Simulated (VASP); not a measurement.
# TiRe (R3m) in VASP: a series of runs

The runs below take TiRe through single point, with r2SCAN.

All numbers are computed with VASP 6.6.1; they aren't measurements. Logs are shortened: lines on timing, memory, paths and dates and some standing lists are left out, and cuts for length are marked.

## (1) The cell of the first run

Symmetry: R3m, No. 160, trigonal system. Conventional cell: a = 4.410 Å, b = 4.410 Å, c = 5.401 Å, α = 90.00°, β = 90.00°, γ = 120.00°. Within 3.5 Å of Ti (site symmetry 3m) lie 8 Re at 2.63 to 2.78 Å and 6 Ti at 3.12 Å. Within 3.5 Å of Re (site symmetry 3m) lie 8 Ti at 2.63 to 2.78 Å and 6 Re at 3.12 Å.

## (2) Single point, r2SCAN

File POSCAR:

```
TiRe
1.0
    3.1180000000      0.0000000000      0.0000000000
    0.0000000000      3.1180000000      0.0000000000
    0.0000000000      0.0000000000      3.1180000000
Ti Re
1 1
Direct
    0.5000000000      0.5000000000      0.5000000000
   -0.0138875145     -0.0138875145     -0.0138875145
```

File INCAR.step1:

```
PREC = Accurate
ENCUT = 520
ISMEAR = 0
SIGMA = 0.15
LREAL = False
LASPH = True
NELM = 100
NBANDS = 16
GGA = PE
ALGO = Normal
EDIFF = 1E-4
LWAVE = True
LCHARG = False
```

File INCAR.step2:

```
PREC = Accurate
ENCUT = 520
EDIFF = 1E-6
ISMEAR = 0
SIGMA = 0.15
LREAL = False
LASPH = True
NELM = 100
ALGO = Normal
ISIF = 2
LWAVE = False
LCHARG = True
METAGGA = R2SCAN
LMIXTAU = True
LELF = True
LVHAR = True
NBANDS = 16
ISTART = 1
```

File KPOINTS:

```
regular mesh
0
Gamma
  16 16 16
```

Potentials or basis: VASP PAW PBE potentials, release 64 (Ti_sv, Re).

Run with:

```bash
> cat potpaw_PBE.64/Ti_sv/POTCAR potpaw_PBE.64/Re/POTCAR > POTCAR
> cp INCAR.step1 INCAR
> mpirun -np 1 vasp_std > vasp.out
> cp INCAR.step2 INCAR
> mpirun -np 1 vasp_std > vasp.out
```

OUTCAR:

```text
PREC = Accurate
   ENCUT = 520
   EDIFF = 1E-6
   ISMEAR = 0
   LREAL = False
   LASPH = True
   NELM = 100
   ISIF = 2
   METAGGA = R2SCAN
   ISTART = 1

 ion  position               nearest neighbor table
   1  0.500  0.500  0.500-   2 2.63   2 2.68   2 2.68   2 2.68   2 2.73   2 2.73   2 2.73   2 2.78

   2  0.986  0.986  0.986-   1 2.63   1 2.68   1 2.68   1 2.68   1 2.73   1 2.73   1 2.73   1 2.78

  LATTYP: Found a simple cubic cell.
 ALAT       =     3.1180000000

  Lattice vectors:

 A1 = (   3.1180000000,   0.0000000000,   0.0000000000)
 A2 = (   0.0000000000,   3.1180000000,   0.0000000000)
 A3 = (   0.0000000000,   0.0000000000,   3.1180000000)

Analysis of symmetry for initial positions (statically):
=====================================================================
 Subroutine PRICEL returns:
 Original cell was already a primitive cell.

 Routine SETGRP: Setting up the symmetry group for a
 simple cubic supercell.

 Subroutine GETGRP returns: Found  6 space group operations
 (whereof  6 operations were pure point group operations)
 out of a pool of 48 trial point group operations.

The static configuration has the point symmetry C_3v.

Analysis of symmetry for dynamics (positions and initial velocities):
=====================================================================
 Subroutine PRICEL returns:
 Original cell was already a primitive cell.

 Routine SETGRP: Setting up the symmetry group for a
 simple cubic supercell.

 Subroutine GETGRP returns: Found  6 space group operations
 (whereof  6 operations were pure point group operations)
 out of a pool of 48 trial point group operations.

The dynamic configuration has the point symmetry C_3v.

 Subroutine INISYM returns: Found  6 space group operations
 (whereof  6 operations are pure point group operations),
 and found     1 'primitive' translations

----------------------------------------------------------------------------------------

                                     Primitive cell

  volume of cell :      30.3130

  direct lattice vectors                    reciprocal lattice vectors
     3.118000000  0.000000000  0.000000000     0.320718409  0.000000000  0.000000000
     0.000000000  3.118000000  0.000000000     0.000000000  0.320718409  0.000000000
     0.000000000  0.000000000  3.118000000     0.000000000  0.000000000  0.320718409

  length of vectors
     3.118000000  3.118000000  3.118000000     0.320718409  0.320718409  0.320718409

  position of ions in fractional coordinates (direct lattice)
     0.500000000  0.500000000  0.500000000
     0.986112486  0.986112486  0.986112486

  ion indices of the primitive-cell ions
   primitive index   ion index
                 1           1
                 2           2

----------------------------------------------------------------------------------------

 KPOINTS: regular mesh

Automatic generation of k-mesh.
 Grid dimensions read from file:
 generate k-points for:   16   16   16

 Generating k-lattice:

  Cartesian coordinates                     Fractional coordinates (reciprocal lattice)
     0.020044901  0.000000000  0.000000000     0.062500000  0.000000000  0.000000000
     0.000000000  0.020044901  0.000000000     0.000000000  0.062500000  0.000000000
     0.000000000  0.000000000  0.020044901     0.000000000  0.000000000  0.062500000

  Length of vectors
     0.020044901  0.020044901  0.020044901

  Shift w.r.t. Gamma in fractional coordinates (k-lattice)
     0.000000000  0.000000000  0.000000000

 Subroutine IBZKPT returns following result:
 ===========================================

 Found    417 irreducible k-points:

 Following reciprocal coordinates:
            Coordinates               Weight
  0.000000  0.000000  0.000000      1.000000
  0.062500  0.000000  0.000000      6.000000
  0.125000  0.000000  0.000000      6.000000
  0.187500  0.000000  0.000000      6.000000
  0.250000  0.000000  0.000000      6.000000
  0.312500  0.000000  0.000000      6.000000
[... 16 lines left out ...]
 -0.062500  0.437500  0.000000     12.000000
  0.500000  0.062500  0.000000     12.000000
 [... further k-points ...]
   k-points           NKPTS =    417   k-points in BZ     NKDIM =    417   number of bands    NBANDS=     16
   number of dos      NEDOS =    301   number of ions     NIONS =      2
   total plane-waves  NPLWV =  13824
   dimension x,y,z NGX =    24 NGY =   24 NGZ =   24
   dimension x,y,z NGXF=    48 NGYF=   48 NGZF=   48
   ions per type =               1   1
   NGX,Y,Z   is equivalent  to a cutoff of  12.80, 12.80, 12.80 a.u.
   NGXF,Y,Z  is equivalent  to a cutoff of  25.59, 25.59, 25.59 a.u.
 SYSTEM =  unknown system
   PREC   = accura    normal or accurate (medium, high low for compatibility)
   ISTART =      1    job   : 0-new  1-cont  2-samecut
   ICHARG =      0    charge: 1-file 2-atom 10-const
   ISPIN  =      1    spin polarized calculation?
   LNONCOLLINEAR =      F non collinear calculations
   LSORBIT =      F    spin-orbit coupling
   LASPH  =      T    aspherical Exc in radial PAW
   ENCUT  =  520.0 eV  38.22 Ry    6.18 a.u.   5.80  5.80  5.80*2*pi/ulx,y,z
   NELM   =    100;   NELMIN=  2; NELMDL=  0     # of ELM steps
   EDIFF  = 0.1E-05   stopping-criterion for ELM
   LREAL  =      F    real-space projection
[... 7 lines left out ...]
   TEBEG  =    0.0;   TEEND  =   0.0 temperature during run
   PSTRESS=    0.0 pullay stress
   NELECT =      19.0000    total number of electrons
   NUPDOWN=      -1.0000    fix difference up-down
   EMIN   =  10.00;   EMAX   =-10.00  energy-range for DOS
   EFERMI =   0.00;   METHOD = LEGACY
   ISMEAR =     0;   SIGMA  =   0.15  broadening in eV -4-tet -1-fermi 0-gaus
   EFERMI_NEDOS =   21; number of points for ismear=-14 and -15
   IALGO  =     38    algorithm
   IMIX   =      4    mixing-type and parameters
     AMIX     =   0.40;   BMIX     =  1.00
     AMIX_MAG =   1.60;   BMIX_MAG =  1.00
  volume/ion in A,a.u.               =      15.16       102.28
  Fermi-wavevector in a.u.,A,eV,Ry     =   1.401038  2.647578 26.706978  1.962908
  Thomas-Fermi vector in A             =   2.523939
   LORBIT       =      0    0 simple, 1 ext, 2 COOP (PROOUT), +10 PAW based schemes
   METAGGA = R2SCAN    functional components
   LHFCALC =     F    Hartree Fock is set to
   AEXX    =    0.0000 exact exchange contribution
   IVDW    =     0    specifies the selected vdW correction
   LEPSILON=     F    determine dielectric tensor
   LRPA    =     F    only Hartree local field effects (RPA)
 non-spin polarized calculation
 Gauss-broadening in eV      SIGMA  =   0.15
  energy-cutoff  :      520.00
  volume of cell :       30.31
 maximum number of plane-waves:       840
   NGX = 11   NGY = 11   NGZ = 11

 number of electron      18.9999997 magnetization

 Free energy of the ion-electron system (eV)
  ---------------------------------------------------
  ext. energy  EPLUGINS =         0.00000000
  ---------------------------------------------------
  free energy    TOTEN  =       -66.27414756 eV

  energy without entropy =      -66.25653872  energy(sigma->0) =      -66.26534314

 E-fermi :   8.0047     XC(G=0): -13.9821

 val. band max:        8.0006178665   @ k =  -0.0625   0.0625   0.0000
 cond. band min:       8.0096798531   @ k =   0.0000   0.0000   0.0000
 fundamental gap:      0.0090619866
 Fermi energy:         8.0046605931

 k-point     1 :       0.0000    0.0000    0.0000
  band No.  band energies     occupation
      1     -50.3685      2.00000
      2     -25.4965      2.00000
      3     -25.4961      2.00000
      4     -25.4961      2.00000
      5       0.0039      2.00000
      6       3.7729      2.00000
[... 8 lines left out ...]
     15      13.0111      0.00000
     16      17.9784      0.00000

 k-point     2 :       0.0625    0.0000    0.0000
  band No.  band energies     occupation
      1     -50.3676      2.00000
      2     -25.5052      2.00000
      3     -25.4962      2.00000
      4     -25.4959      2.00000
      5       0.0921      2.00000
      6       3.8170      2.00000
[... 8 lines left out ...]
     15      12.9242      0.00000
     16      17.6774      0.00000

 k-point     3 :       0.1250    0.0000    0.0000
  band No.  band energies     occupation
      1     -50.3650      2.00000
      2     -25.5307      2.00000
      3     -25.4957      2.00000
      4     -25.4954      2.00000
      5       0.3513      2.00000
      6       3.9480      2.00000
[... 8 lines left out ...]
     15      12.7631      0.00000
     16      16.8918      0.00000

 k-point     4 :       0.1875    0.0000    0.0000
  band No.  band energies     occupation
      1     -50.3611      2.00000
      2     -25.5687      2.00000
      3     -25.4950      2.00000
      4     -25.4947      2.00000
      5       0.7641      2.00000
      6       4.1615      2.00000
[... 8 lines left out ...]
     15      12.5129      0.00000
     16      15.8729      0.00000
[... 324 lines left out ...]
 k-point    22 :       0.4375    0.0625    0.0000
  band No.  band energies     occupation
      1     -50.3446      2.00000
      2     -25.7175      2.00000
      3     -25.4991      2.00000
      4     -25.4911      2.00000
      5       3.0693      2.00000
      6       5.2573      2.00000
[... 8 lines left out ...]
     15      11.8975      0.00000
     16      12.8907      0.00000

 k-point    23 :      -0.0625    0.4375    0.0000
  band No.  band energies     occupation
      1     -50.3446      2.00000
      2     -25.7175      2.00000
      3     -25.4991      2.00000
      4     -25.4911      2.00000
      5       3.0697      2.00000
      6       5.2550      2.00000
[... 8 lines left out ...]
     15      11.9089      0.00000
     16      12.8811      0.00000

 k-point    24 :       0.5000    0.0625    0.0000
  band No.  band energies     occupation
      1     -50.3437      2.00000
      2     -25.7261      2.00000
      3     -25.4988      2.00000
      4     -25.4909      2.00000
      5       3.2694      2.00000
      6       5.2501      2.00000
[... 8 lines left out ...]
     15      11.8599      0.00000
     16      12.7794      0.00000

 [... further k-points ...]

------------------------ aborting loop because EDIFF is reached ----------------------------------------

  FORCE on cell =-STRESS in cart. coord.  units (eV):
  Direction    XX          YY          ZZ          XY          YZ          ZX
  --------------------------------------------------------------------------------------
  -------------------------------------------------------------------------------------
  Total       -0.4331209     -0.4331209     -0.4331209     -0.0030623     -0.0030623     -0.0030623
  in kB      -22.8924054    -22.8924054    -22.8924054     -0.1618554     -0.1618554     -0.1618554
  external PRESSURE =     -22.8924054 kB  Pullay stress =       0.0000000 kB

 VOLUME and BASIS-vectors are now :
 -----------------------------------------------------------------------------
  energy-cutoff  :      520.00
  volume of cell :       30.31
      direct lattice vectors                 reciprocal lattice vectors
     3.118000000  0.000000000  0.000000000     0.320718409  0.000000000  0.000000000
     0.000000000  3.118000000  0.000000000     0.000000000  0.320718409  0.000000000
     0.000000000  0.000000000  3.118000000     0.000000000  0.000000000  0.320718409

 POSITION                                       TOTAL-FORCE (eV/Angst)
 -----------------------------------------------------------------------------------
      1.55900      1.55900      1.55900        -0.447418     -0.447418     -0.447418
      3.07470      3.07470      3.07470         0.447418      0.447418      0.447418
 -----------------------------------------------------------------------------------
    total drift:                                0.000043      0.000043      0.000043

  FREE ENERGIE OF THE ION-ELECTRON SYSTEM (eV)
  ---------------------------------------------------
  free  energy   TOTEN  =       -66.2741475629 eV

  energy  without entropy=      -66.2565387217  energy(sigma->0) =      -66.26534314
```

Wall time 9.1 min (1 thread of Intel Xeon Platinum 8488C (Sapphire Rapids), shared host); peak memory 0.33 GiB.

What came out:

```yaml
Free_energy: -66.2741 eV
Pressure: -2.3 GPa
Largest_force: 0.775 eV/Å
Band_gap_on_the_k_mesh: zero (an odd number of electrons rules out a gap without spin polarisation)
```

Forces on the atoms (eV/Å):
```
Ti  -0.447 -0.447 -0.447
Re   0.447  0.447  0.447
```

Caveat: the cell differs from its parent crystal (all Re atoms moved +0.075 Å, as atom 2 towards its neighbour atom 1 (Ti) at 2.700 Å); the PAW data sets were made with another functional, which shifts forces and pressure a little; spin-orbit coupling is left out, which moves the levels of the heavy elements.

## (3) Single point, r2SCAN

POSCAR, as its differences from that of step 2:

```diff
@@ -9,2 +9,2 @@
     0.5000000000      0.5000000000      0.5000000000
-   -0.0138875145     -0.0138875145     -0.0138875145
+   -0.0208312717     -0.0208312717     -0.0208312717
```

INCAR.step1, as its differences from that of step 2:

```diff
@@ -6,3 +6,3 @@
 LASPH = True
-NELM = 100
+NELM = 60
 NBANDS = 16
```

File INCAR.step2:

```
PREC = Accurate
ENCUT = 520
EDIFF = 1E-6
ISMEAR = 0
SIGMA = 0.15
LREAL = False
LASPH = True
NELM = 60
ALGO = Normal
ISIF = 2
LWAVE = False
LCHARG = False
METAGGA = R2SCAN
LMIXTAU = True
NBANDS = 16
ISTART = 1
```

File KPOINTS:

```
Automatic mesh
0
Gamma
  16 16 16
```

Potentials or basis: VASP PAW PBE potentials, release 64 (Ti_sv, Re).

Run with:

```bash
> cat potpaw_PBE.64/Ti_sv/POTCAR potpaw_PBE.64/Re/POTCAR > POTCAR
> cp INCAR.step1 INCAR
> mpirun -np 1 vasp_std > vasp.out
> cp INCAR.step2 INCAR
> mpirun -np 1 vasp_std > vasp.out
```

Run time: 12 min. Hardware: 1 thread of Oxide Virtual Turin-like, shared host; peak memory 0.3 GiB.

The run converged. Its results:

* Free energy: -66.2378 eV
* Pressure: -1.7 GPa
* Largest force: 1.163 eV/Å
* Band gap on the k mesh: zero (an odd number of electrons rules out a gap without spin polarisation)

Forces on the atoms (eV/Å):
```
Ti  -0.671 -0.671 -0.671
Re   0.671  0.671  0.671
```

Levels at points of the mesh, in eV from the Fermi level:
```
           k point  band 8  band 9  band 10  band 11  band 12  band 13
(0.00, 0.00, 0.00)   -0.03    0.06     0.06     3.21     3.21     4.91
(0.50, 0.00, 0.00)   -0.57   -0.30     0.49     1.16     1.69     1.97
(0.50, 0.50, 0.00)   -2.00    1.52     1.59     2.78     3.25     3.46
(0.50, 0.50, 0.50)   -0.66   -0.66    -0.63     3.39     3.39     4.14
```

Caveat: the cell differs from its parent crystal (all Re atoms moved +0.113 Å, as atom 2 towards its neighbour atom 1 (Ti) at 2.700 Å); the PAW data sets were made with another functional, which shifts forces and pressure a little; spin-orbit coupling is left out, which moves the levels of the heavy elements.

## (4) Single point, r2SCAN

POSCAR, as its differences from that of step 3:

```diff
@@ -9,2 +9,2 @@
     0.5000000000      0.5000000000      0.5000000000
-   -0.0208312717     -0.0208312717     -0.0208312717
+   -0.0069437572     -0.0069437572     -0.0069437572
```

File INCAR.step1:

```
SYSTEM = TiRe
PREC     = Accurate       ! precision mode
ENCUT    = 520            ! plane-wave cutoff, eV
ISMEAR   = 0              ! smearing method
SIGMA    = 0.15           ! smearing width, eV
LREAL    = .False.        ! projectors in reciprocal space
LASPH    = .True.         ! aspherical terms in the spheres
NELM     = 80             ! most SCF steps
NBANDS   = 16             ! bands
GGA      = PE             ! functional
ALGO     = Normal         ! electronic algorithm
EDIFF    = 1E-4           ! SCF threshold, eV
LWAVE    = .True.         ! write WAVECAR
LCHARG   = .False.        ! write CHGCAR
```

File INCAR.step2:

```
SYSTEM = TiRe
PREC     = Accurate       ! precision mode
ENCUT    = 520            ! plane-wave cutoff, eV
EDIFF    = 1E-6           ! SCF threshold, eV
ISMEAR   = 0              ! smearing method
SIGMA    = 0.15           ! smearing width, eV
LREAL    = .False.        ! projectors in reciprocal space
LASPH    = .True.         ! aspherical terms in the spheres
NELM     = 80             ! most SCF steps
ALGO     = Normal         ! electronic algorithm
ISIF     = 2              ! what is computed and relaxed
LWAVE    = .False.        ! write WAVECAR
LCHARG   = .False.        ! write CHGCAR
METAGGA  = R2SCAN         ! meta-GGA
LMIXTAU  = .True.       
NBANDS   = 16             ! bands
ISTART   = 1
```

File KPOINTS:

```
regular mesh
0
Gamma
  16 16 16
  0 0 0
```

Run with:

```bash
> cat potpaw_PBE.64/Ti_sv/POTCAR potpaw_PBE.64/Re/POTCAR > POTCAR
> cp INCAR.step1 INCAR
> mpirun -np 1 vasp_std > vasp.out
> cp INCAR.step2 INCAR
> mpirun -np 1 vasp_std > vasp.out
```

Run time: 13 min. Hardware: 1 thread of Oxide Virtual Turin-like, shared host; peak memory 0.3 GiB.

Results (log left out):

| Item | Value |
| --- | --- |
| Free energy | -66.2959 eV |
| Pressure | -2.6 GPa |
| Largest force | 0.386 eV/Å |
| Band gap on the k mesh | zero (an odd number of electrons rules out a gap without spin polarisation) |

Forces in eV/Å, atoms in the order of the input:
```
Ti  -0.223 -0.223 -0.223
Re   0.223  0.223  0.223
```

Levels at points of the mesh, in eV from the Fermi level:
```
           k point  band 6  band 7  band 8  band 9  band 10  band 11  band 12  band 13  band 14  band 15
(0.00, 0.00, 0.00)   -4.23   -4.23    0.02    0.03     0.03     3.26     3.26     4.97     4.97     4.99
(0.50, 0.00, 0.00)   -2.70   -2.36   -0.32   -0.27     0.19     1.44     1.62     1.72     2.94     3.86
(0.50, 0.50, 0.00)   -4.45   -2.01   -2.01    1.57     1.58     2.74     3.26     3.43     4.07     5.57
(0.50, 0.50, 0.50)   -2.69   -2.68   -0.66   -0.66    -0.66     3.40     3.40     4.15     4.15     8.37
```

Caveat: the cell differs from its parent crystal (all Re atoms moved +0.037 Å, as atom 2 towards its neighbour atom 1 (Ti) at 2.700 Å); the PAW data sets were made with another functional, which shifts forces and pressure a little; spin-orbit coupling is left out, which moves the levels of the heavy elements.

## (5) Overview

| cell | gap on the mesh (eV) | pressure (GPa) | largest force (eV/Å) |
| --- | --- | --- | --- |
| as given, atomic positions A | none | -2.3 | 0.77 |
| as given, atomic positions B | none | -1.7 | 1.16 |
| as given, atomic positions C | none | -2.6 | 0.39 |

Alike in all rows: task single point; level r2SCAN; potentials or basis VASP PAW PBE potentials, release 64 (Ti_sv, Re); no spin polarisation; k mesh 16 × 16 × 16; cutoff (eV) 520; smearing gaussian 0.15 eV.

Caveats: the PAW data sets were made with another functional, which shifts forces and pressure a little; spin-orbit coupling is left out, which moves the levels of the heavy elements.

Total energies depend on the potentials used, so only differences within one code and one set of settings carry meaning.
